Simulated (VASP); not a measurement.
# MgCu4Sn (F-43m) in VASP: notebook

The runs below take MgCu4Sn through single point, with r2SCAN.

Everything below comes from runs of VASP 6.6.1. Logs are shortened: lines on timing, memory, paths and dates and some standing lists are left out, and cuts for length are marked.

## 1. The cell of the first run

It takes space group F-43m (No. 216, cubic). Conventional cell: a = 6.994 Å, b = 6.994 Å, c = 6.994 Å, α = 90.00°, β = 90.00°, γ = 90.00°. Mg (site symmetry -43m) has 12 Cu at 2.90 Å and 4 Sn at 3.03 Å within 3.8 Å. Within 3.3 Å of Cu (site symmetry 3m) lie 6 Cu at 2.46 to 2.48 Å and 3 Mg at 2.90 Å and 3 Sn at 2.90 Å. Sn (site symmetry -43m) has 12 Cu at 2.90 Å and 4 Mg at 3.03 Å within 3.8 Å.

## 2. Single point, r2SCAN

POSCAR reads:

```
MgCu4Sn
1.0
    0.0000000000      3.4969331400      3.4969331400
    3.4969331400      0.0000000000      3.4969331400
    3.4969331400      3.4969331400      0.0000000000
Mg Cu Sn
1 4 1
Direct
    0.2500000000      0.2500000000      0.2500000000
    0.6244931125      0.6244931125      0.6244931125
    0.1265206625      0.6244931125      0.6244931125
    0.6244931125      0.6244931125      0.1265206625
    0.6244931125      0.1265206625      0.6244931125
    0.0000000000      0.0000000000      0.0000000000
```

INCAR.step1 reads:

```
PREC = Accurate
ENCUT = 520
ISMEAR = -1
SIGMA = 0.1
LREAL = False
LASPH = True
NELM = 60
NBANDS = 39
GGA = PE
ALGO = Normal
EDIFF = 1E-4
LWAVE = True
LCHARG = False
```

INCAR.step2 reads:

```
PREC = Accurate
ENCUT = 520
EDIFF = 1E-6
ISMEAR = -1
SIGMA = 0.1
LREAL = False
LASPH = True
NELM = 60
ALGO = Normal
ISIF = 2
LWAVE = False
LCHARG = True
METAGGA = R2SCAN
LMIXTAU = True
LELF = True
LVHAR = True
NBANDS = 39
ISTART = 1
```

KPOINTS reads:

```
Automatic mesh
0
Gamma
  8 8 8
```

Potentials or basis: VASP PAW PBE potentials, release 64 (Mg, Cu, Sn_d).

Launch:

```sh
cat potpaw_PBE.64/Mg/POTCAR potpaw_PBE.64/Cu/POTCAR potpaw_PBE.64/Sn_d/POTCAR > POTCAR
cp INCAR.step1 INCAR
mpirun -np 1 vasp_std > vasp.out
cp INCAR.step2 INCAR
mpirun -np 1 vasp_std > vasp.out
```

OUTCAR:

```text
PREC = Accurate
   ENCUT = 520
   EDIFF = 1E-6
   ISMEAR = -1
   LREAL = False
   LASPH = True
   NELM = 60
   ISIF = 2
   METAGGA = R2SCAN
   ISTART = 1

 ion  position               nearest neighbor table
   1  0.250  0.250  0.250-   3 2.90   4 2.90   5 2.90   2 2.90   2 2.90   2 2.90   3 2.90   3 2.90
                             4 2.90   5 2.90   4 2.90   5 2.90   6 3.03   6 3.03   6 3.03   6 3.03
   2  0.624  0.624  0.624-   3 2.46   4 2.46   5 2.46   3 2.48   5 2.48   4 2.48   1 2.90   1 2.90
                             1 2.90   6 2.90   6 2.90   6 2.90
   3  0.127  0.624  0.624-   2 2.46   4 2.46   5 2.46   5 2.48   4 2.48   2 2.48   1 2.90   1 2.90
                             1 2.90   6 2.90   6 2.90   6 2.90
   4  0.624  0.624  0.127-   2 2.46   3 2.46   5 2.46   5 2.48   3 2.48   2 2.48   1 2.90   1 2.90
                             1 2.90   6 2.90   6 2.90   6 2.90
   5  0.624  0.127  0.624-   2 2.46   3 2.46   4 2.46   3 2.48   4 2.48   2 2.48   1 2.90   1 2.90
                             1 2.90   6 2.90   6 2.90   6 2.90
   6  0.000  0.000  0.000-   4 2.90   5 2.90   3 2.90   4 2.90   3 2.90   5 2.90   2 2.90   2 2.90
                             2 2.90   4 2.90   3 2.90   5 2.90   1 3.03   1 3.03   1 3.03   1 3.03

  LATTYP: Found a face centered cubic cell.
 ALAT       =     6.9938662800

  Lattice vectors:

 A1 = (   0.0000000000,   3.4969331400,   3.4969331400)
 A2 = (   3.4969331400,   0.0000000000,   3.4969331400)
 A3 = (   3.4969331400,   3.4969331400,   0.0000000000)

Analysis of symmetry for initial positions (statically):
=====================================================================
 Subroutine PRICEL returns:
 Original cell was already a primitive cell.

 Routine SETGRP: Setting up the symmetry group for a
 face centered cubic supercell.

 Subroutine GETGRP returns: Found 24 space group operations
 (whereof 24 operations were pure point group operations)
 out of a pool of 48 trial point group operations.

The static configuration has the point symmetry T_d .

Analysis of symmetry for dynamics (positions and initial velocities):
=====================================================================
 Subroutine PRICEL returns:
 Original cell was already a primitive cell.

 Routine SETGRP: Setting up the symmetry group for a
 face centered cubic supercell.

 Subroutine GETGRP returns: Found 24 space group operations
 (whereof 24 operations were pure point group operations)
 out of a pool of 48 trial point group operations.

The dynamic configuration has the point symmetry T_d .

 Subroutine INISYM returns: Found 24 space group operations
 (whereof 24 operations are pure point group operations),
 and found     1 'primitive' translations

----------------------------------------------------------------------------------------

                                     Primitive cell

  volume of cell :      85.5248

  direct lattice vectors                    reciprocal lattice vectors
     0.000000000  3.496933140  3.496933140    -0.142982431  0.142982431  0.142982431
     3.496933140  0.000000000  3.496933140     0.142982431 -0.142982431  0.142982431
     3.496933140  3.496933140  0.000000000     0.142982431  0.142982431 -0.142982431

  length of vectors
     4.945410273  4.945410273  4.945410273     0.247652834  0.247652834  0.247652834

  position of ions in fractional coordinates (direct lattice)
     0.250000000  0.250000000  0.250000000
     0.624493112  0.624493112  0.624493112
     0.126520662  0.624493112  0.624493112
     0.624493112  0.624493112  0.126520662
     0.624493112  0.126520662  0.624493112
     0.000000000  0.000000000  0.000000000

  ion indices of the primitive-cell ions
   primitive index   ion index
                 1           1
                 2           2
                 3           3
                 4           4
                 5           5
                 6           6

----------------------------------------------------------------------------------------

 KPOINTS: Automatic mesh

Automatic generation of k-mesh.
 Grid dimensions read from file:
 generate k-points for:    8    8    8

 Generating k-lattice:

  Cartesian coordinates                     Fractional coordinates (reciprocal lattice)
    -0.017872804  0.017872804  0.017872804     0.125000000  0.000000000  0.000000000
     0.017872804 -0.017872804  0.017872804     0.000000000  0.125000000  0.000000000
     0.017872804  0.017872804 -0.017872804     0.000000000  0.000000000  0.125000000

  Length of vectors
     0.030956604  0.030956604  0.030956604

  Shift w.r.t. Gamma in fractional coordinates (k-lattice)
     0.000000000  0.000000000  0.000000000

 Subroutine IBZKPT returns following result:
 ===========================================

 Found     29 irreducible k-points:

 Following reciprocal coordinates:
            Coordinates               Weight
  0.000000  0.000000  0.000000      1.000000
  0.125000  0.000000  0.000000      8.000000
  0.250000  0.000000  0.000000      8.000000
  0.375000  0.000000  0.000000      8.000000
  0.500000  0.000000  0.000000      4.000000
  0.125000  0.125000  0.000000      6.000000
[... 16 lines left out ...]
  0.500000  0.250000  0.125000     48.000000
 -0.375000  0.250000  0.125000     24.000000
 [... further k-points ...]
   k-points           NKPTS =     29   k-points in BZ     NKDIM =     29   number of bands    NBANDS=     39
   number of dos      NEDOS =    301   number of ions     NIONS =      6
   total plane-waves  NPLWV =  64000
   dimension x,y,z NGX =    40 NGY =   40 NGZ =   40
   dimension x,y,z NGXF=    80 NGYF=   80 NGZF=   80
   ions per type =               1   4   1
   NGX,Y,Z   is equivalent  to a cutoff of  13.45, 13.45, 13.45 a.u.
   NGXF,Y,Z  is equivalent  to a cutoff of  26.89, 26.89, 26.89 a.u.
 SYSTEM =  unknown system
   PREC   = accura    normal or accurate (medium, high low for compatibility)
   ISTART =      1    job   : 0-new  1-cont  2-samecut
   ICHARG =      0    charge: 1-file 2-atom 10-const
   ISPIN  =      1    spin polarized calculation?
   LNONCOLLINEAR =      F non collinear calculations
   LSORBIT =      F    spin-orbit coupling
   LASPH  =      T    aspherical Exc in radial PAW
   ENCUT  =  520.0 eV  38.22 Ry    6.18 a.u.   9.20  9.20  9.20*2*pi/ulx,y,z
   NELM   =     60;   NELMIN=  2; NELMDL=  0     # of ELM steps
   EDIFF  = 0.1E-05   stopping-criterion for ELM
   LREAL  =      F    real-space projection
   EDIFFG = 0.1E-04   stopping-criterion for IOM
   NSW    =      0    number of steps for IOM
   IBRION =     -1    ionic relax: 0-MD 1-quasi-New 2-CG
   NFREE  =      0    steps in history (QN), initial steepest desc. (CG)
   ISIF   =      2    stress and relaxation
   ISYM   =      2    0-nonsym 1-usesym 2-fastsym
   POTIM  = 0.5000    time-step for ionic-motion
   TEBEG  =    0.0;   TEEND  =   0.0 temperature during run
   PSTRESS=    0.0 pullay stress
   NELECT =      60.0000    total number of electrons
   NUPDOWN=      -1.0000    fix difference up-down
   EMIN   =  10.00;   EMAX   =-10.00  energy-range for DOS
   EFERMI =   0.00;   METHOD = LEGACY
   ISMEAR =    -1;   SIGMA  =   0.10  broadening in eV -4-tet -1-fermi 0-gaus
   EFERMI_NEDOS =   21; number of points for ismear=-14 and -15
   IALGO  =     38    algorithm
   IMIX   =      4    mixing-type and parameters
     AMIX     =   0.40;   BMIX     =  1.00
     AMIX_MAG =   1.60;   BMIX_MAG =  1.00
  volume/ion in A,a.u.               =      14.25        96.19
  Fermi-wavevector in a.u.,A,eV,Ry     =   1.454659  2.748907 28.790382  2.116033
  Thomas-Fermi vector in A             =   2.571784
   LORBIT       =      0    0 simple, 1 ext, 2 COOP (PROOUT), +10 PAW based schemes
   METAGGA = R2SCAN    functional components
   LHFCALC =     F    Hartree Fock is set to
   AEXX    =    0.0000 exact exchange contribution
   IVDW    =     0    specifies the selected vdW correction
   LEPSILON=     F    determine dielectric tensor
   LRPA    =     F    only Hartree local field effects (RPA)
 non-spin polarized calculation
  energy-cutoff  :      520.00
  volume of cell :       85.52
 maximum number of plane-waves:      2332
 NGX is ok and might be reduce to    40
   NGX = 19   NGY = 19   NGZ = 19

 number of electron      59.9999959 magnetization

 Free energy of the ion-electron system (eV)
  ---------------------------------------------------
  ext. energy  EPLUGINS =         0.00000000
  ---------------------------------------------------
  free energy    TOTEN  =       -72.92646315 eV

  energy without entropy =      -72.88798571  energy(sigma->0) =      -72.90722443

 E-fermi :   7.7305     XC(G=0): -12.7867

 val. band max:        7.7169147644   @ k =  -0.2500   0.3750   0.1250
 cond. band min:       7.7322564853   @ k =   0.5000   0.3750   0.0000
 fundamental gap:      0.0153417209
 Fermi energy:         7.7305396169

 k-point     1 :       0.0000    0.0000    0.0000
  band No.  band energies     occupation
      1     -14.3475      2.00000
      2     -14.3475      2.00000
      3     -14.3475      2.00000
      4     -14.3393      2.00000
      5     -14.3393      2.00000
      6      -3.2091      2.00000
[... 31 lines left out ...]
     38      13.3891      0.00000
     39      13.3892      0.00000

 k-point     2 :       0.1250    0.0000    0.0000
  band No.  band energies     occupation
      1     -14.3475      2.00000
      2     -14.3471      2.00000
      3     -14.3471      2.00000
      4     -14.3394      2.00000
      5     -14.3394      2.00000
      6      -3.0639      2.00000
[... 913 lines left out ...]
     38      15.8655      0.00000
     39      16.8385      0.00000

 k-point    24 :      -0.3750    0.2500    0.1250
  band No.  band energies     occupation
      1     -14.3467      2.00000
      2     -14.3459      2.00000
      3     -14.3438      2.00000
      4     -14.3405      2.00000
      5     -14.3391      2.00000
      6      -1.2907      2.00000
[... 31 lines left out ...]
     38      17.0322      0.00000
     39      17.4791      0.00000

 [... further k-points ...]

------------------------ aborting loop because EDIFF is reached ----------------------------------------

  FORCE on cell =-STRESS in cart. coord.  units (eV):
  Direction    XX          YY          ZZ          XY          YZ          ZX
  --------------------------------------------------------------------------------------
  -------------------------------------------------------------------------------------
  Total        0.0189265      0.0189265      0.0189265      0.0000000     -0.0000000     -0.0000000
  in kB        0.3545594      0.3545594      0.3545594      0.0000000     -0.0000000     -0.0000000
  external PRESSURE =       0.3545594 kB  Pullay stress =       0.0000000 kB

 VOLUME and BASIS-vectors are now :
 -----------------------------------------------------------------------------
  energy-cutoff  :      520.00
  volume of cell :       85.52
      direct lattice vectors                 reciprocal lattice vectors
     0.000000000  3.496933140  3.496933140    -0.142982431  0.142982431  0.142982431
     3.496933140  0.000000000  3.496933140     0.142982431 -0.142982431  0.142982431
     3.496933140  3.496933140  0.000000000     0.142982431  0.142982431 -0.142982431

 POSITION                                       TOTAL-FORCE (eV/Angst)
 -----------------------------------------------------------------------------------
      1.74847      1.74847      1.74847        -0.000000     -0.000000      0.000000
      4.36762      4.36762      4.36762        -0.005693     -0.005693     -0.005693
      4.36762      2.62624      2.62624        -0.005693      0.005693      0.005693
      2.62624      2.62624      4.36762         0.005693      0.005693     -0.005693
      2.62624      4.36762      2.62624         0.005693     -0.005693      0.005693
      0.00000      0.00000      0.00000        -0.000000     -0.000000     -0.000000
 -----------------------------------------------------------------------------------
    total drift:                                0.000016      0.000016      0.000016

  FREE ENERGIE OF THE ION-ELECTRON SYSTEM (eV)
  ---------------------------------------------------
  free  energy   TOTEN  =       -72.9264631456 eV

  energy  without entropy=      -72.8879857097  energy(sigma->0) =      -72.90722443
```

Run time: 3.8 min. Hardware: 1 thread of Intel Xeon 6975P-C (Granite Rapids), shared host; peak memory 0.3 GiB.

What came out:

* Free energy: -72.9265 eV
* Pressure: 0.0 GPa
* Largest force: 0.010 eV/Å
* Band gap on the k mesh: zero (bands 30 and 31 overlap by 1.40 eV)

Forces in eV/Å, atoms in the order of the input:
```
Mg   0.000  0.000  0.000
Cu  -0.006 -0.006 -0.006
Cu  -0.006  0.006  0.006
Cu   0.006  0.006 -0.006
Cu   0.006 -0.006  0.006
Sn   0.000  0.000  0.000
```

Caveat: the PAW data sets were made with another functional, which shifts forces and pressure a little; spin-orbit coupling is left out, which moves the levels of the heavy elements.

## 3. Single point, r2SCAN

This run uses another cell than the first one, of 14.54 Å³/atom.

POSCAR: that of step 2 with these lines changed.

```diff
@@ -2,5 +2,5 @@
 1.0
-    0.0000000000      3.4969331400      3.4969331400
-    3.4969331400      0.0000000000      3.4969331400
-    3.4969331400      3.4969331400      0.0000000000
+    0.0000000000      3.5200923100      3.5200923100
+    3.5200923100      0.0000000000      3.5200923100
+    3.5200923100      3.5200923100      0.0000000000
 Mg Cu Sn
```

INCAR.step1 reads:

```
SYSTEM = MgCu4Sn
PREC = Accurate
ENCUT = 520
ISMEAR = -1
SIGMA = 0.1
LREAL = .FALSE.
LASPH = .TRUE.
NELM = 60
NBANDS = 39
GGA = PE
ALGO = Normal
EDIFF = 1E-4
LWAVE = .TRUE.
LCHARG = .FALSE.
```

INCAR.step2 reads:

```
SYSTEM = MgCu4Sn
PREC = Accurate
ENCUT = 520
EDIFF = 1E-7
ISMEAR = -1
SIGMA = 0.1
LREAL = .FALSE.
LASPH = .TRUE.
NELM = 60
ALGO = Normal
ISIF = 2
LWAVE = .FALSE.
LCHARG = .TRUE.
METAGGA = R2SCAN
LMIXTAU = .TRUE.
LELF = .TRUE.
LVHAR = .TRUE.
NBANDS = 39
ISTART = 1
```

KPOINTS reads:

```
Automatic mesh
0
G
  8 8 8
  0 0 0
```

Potentials or basis: VASP PAW PBE potentials, release 64 (Mg, Cu, Sn_d).

Launch:

```sh
cat potpaw_PBE.64/Mg/POTCAR potpaw_PBE.64/Cu/POTCAR potpaw_PBE.64/Sn_d/POTCAR > POTCAR
cp INCAR.step1 INCAR
mpirun -np 1 vasp_std > vasp.out
cp INCAR.step2 INCAR
mpirun -np 1 vasp_std > vasp.out
```

OUTCAR:

```text
SYSTEM = MgCu4Sn
   PREC = Accurate
   ENCUT = 520
   EDIFF = 1E-7
   ISMEAR = -1
   LREAL = .FALSE.
   LASPH = .TRUE.
   NELM = 60
   ISIF = 2
   METAGGA = R2SCAN
   ISTART = 1

 ion  position               nearest neighbor table
   1  0.250  0.250  0.250-   3 2.92   4 2.92   5 2.92   2 2.92   2 2.92   2 2.92   3 2.92   3 2.92
                             4 2.92   5 2.92   4 2.92   5 2.92   6 3.05   6 3.05   6 3.05   6 3.05
   2  0.624  0.624  0.624-   3 2.48   4 2.48   5 2.48   3 2.50   5 2.50   4 2.50   1 2.92   1 2.92
                             1 2.92   6 2.92   6 2.92   6 2.92
   3  0.127  0.624  0.624-   2 2.48   4 2.48   5 2.48   5 2.50   4 2.50   2 2.50   1 2.92   1 2.92
                             1 2.92   6 2.92   6 2.92   6 2.92
   4  0.624  0.624  0.127-   2 2.48   3 2.48   5 2.48   5 2.50   3 2.50   2 2.50   1 2.92   1 2.92
                             1 2.92   6 2.92   6 2.92   6 2.92
[... 1220 lines left out ...]
  in kB      -21.4781919    -21.4781919    -21.4781919      0.0000000      0.0000000      0.0000000
  external PRESSURE =     -21.4781919 kB  Pullay stress =       0.0000000 kB

 VOLUME and BASIS-vectors are now :
 -----------------------------------------------------------------------------
  energy-cutoff  :      520.00
  volume of cell :       87.24
      direct lattice vectors                 reciprocal lattice vectors
     0.000000000  3.520092310  3.520092310    -0.142041730  0.142041730  0.142041730
     3.520092310  0.000000000  3.520092310     0.142041730 -0.142041730  0.142041730
     3.520092310  3.520092310  0.000000000     0.142041730  0.142041730 -0.142041730

 POSITION                                       TOTAL-FORCE (eV/Angst)
 -----------------------------------------------------------------------------------
      1.76005      1.76005      1.76005        -0.000000      0.000000     -0.000000
      4.39655      4.39655      4.39655        -0.009542     -0.009542     -0.009542
      4.39655      2.64364      2.64364        -0.009542      0.009542      0.009542
      2.64364      2.64364      4.39655         0.009542      0.009542     -0.009542
      2.64364      4.39655      2.64364         0.009542     -0.009542      0.009542
      0.00000      0.00000      0.00000         0.000000      0.000000      0.000000
 -----------------------------------------------------------------------------------
    total drift:                                0.000016      0.000016      0.000017

  FREE ENERGIE OF THE ION-ELECTRON SYSTEM (eV)
  ---------------------------------------------------
  free  energy   TOTEN  =       -72.9160993557 eV

  energy  without entropy=      -72.8768498230  energy(sigma->0) =      -72.89647459
```

OUTCAR.step1:

```text
SYSTEM = MgCu4Sn
   PREC = Accurate
   ENCUT = 520
   ISMEAR = -1
   LREAL = .FALSE.
   LASPH = .TRUE.
[... 1250 lines left out ...]
      2.64364      2.64364      4.39655         0.002805      0.002805     -0.002805
      2.64364      4.39655      2.64364         0.002805     -0.002805      0.002805
      0.00000      0.00000      0.00000         0.000000      0.000000      0.000000
 -----------------------------------------------------------------------------------
    total drift:                                0.000000      0.000000      0.000000

  FREE ENERGIE OF THE ION-ELECTRON SYSTEM (eV)
  ---------------------------------------------------
  free  energy   TOTEN  =       -21.0319497127 eV

  energy  without entropy=      -20.9881277129  energy(sigma->0) =      -21.01003871
```

OSZICAR.step1:

```text
N       E                     dE             d eps       ncg     rms          rms(c)
DAV:   1     0.541155418412E+03    0.54116E+03   -0.26250E+04  2262   0.252E+03
DAV:   2     0.498656641137E+02   -0.49129E+03   -0.47546E+03  2262   0.511E+02
DAV:   3    -0.221851833762E+02   -0.72051E+02   -0.68982E+02  2416   0.212E+02
DAV:   4    -0.250095762812E+02   -0.28244E+01   -0.28119E+01  2872   0.540E+01
DAV:   5    -0.251102706461E+02   -0.10069E+00   -0.10068E+00  3504   0.830E+00    0.176E+01
DAV:   6    -0.246537672169E+02    0.45650E+00   -0.54754E+01  2736   0.132E+02    0.116E+01
DAV:   7    -0.210970226759E+02    0.35567E+01   -0.13055E+01  2800   0.670E+01    0.179E+00
DAV:   8    -0.211887192292E+02   -0.91697E-01   -0.18232E+00  3588   0.183E+01    0.296E+00
DAV:   9    -0.210325757525E+02    0.15614E+00   -0.53745E-01  2989   0.127E+01    0.447E-01
DAV:  10    -0.210341316660E+02   -0.15559E-02   -0.26482E-02  2677   0.142E+00    0.389E-01
DAV:  11    -0.210320326162E+02    0.20990E-02   -0.45352E-03  3185   0.117E+00    0.112E-01
DAV:  12    -0.210319497127E+02    0.82904E-04   -0.83926E-04  3402   0.249E-01
   1 F= -.21031950E+02 E0= -.21010039E+02  d E =-.438220E-01
```

It took 5 min on 1 thread of Intel Xeon 6975P-C (Granite Rapids), shared host; peak memory 0.31 GiB.

Results:

* Free energy: -72.9161 eV
* Pressure: -2.1 GPa
* Largest force: 0.017 eV/Å
* Band gap on the k mesh: zero (bands 30 and 31 overlap by 1.38 eV)

Forces in eV/Å, atoms in the order of the input:
```
Mg   0.000  0.000  0.000
Cu  -0.010 -0.010 -0.010
Cu  -0.010  0.010  0.010
Cu   0.010  0.010 -0.010
Cu   0.010 -0.010  0.010
Sn   0.000  0.000  0.000
```

Caveat: the PAW data sets were made with another functional, which shifts forces and pressure a little; spin-orbit coupling is left out, which moves the levels of the heavy elements.

The gap in the log of VASP goes by the Fermi energy; the results here count the filled bands.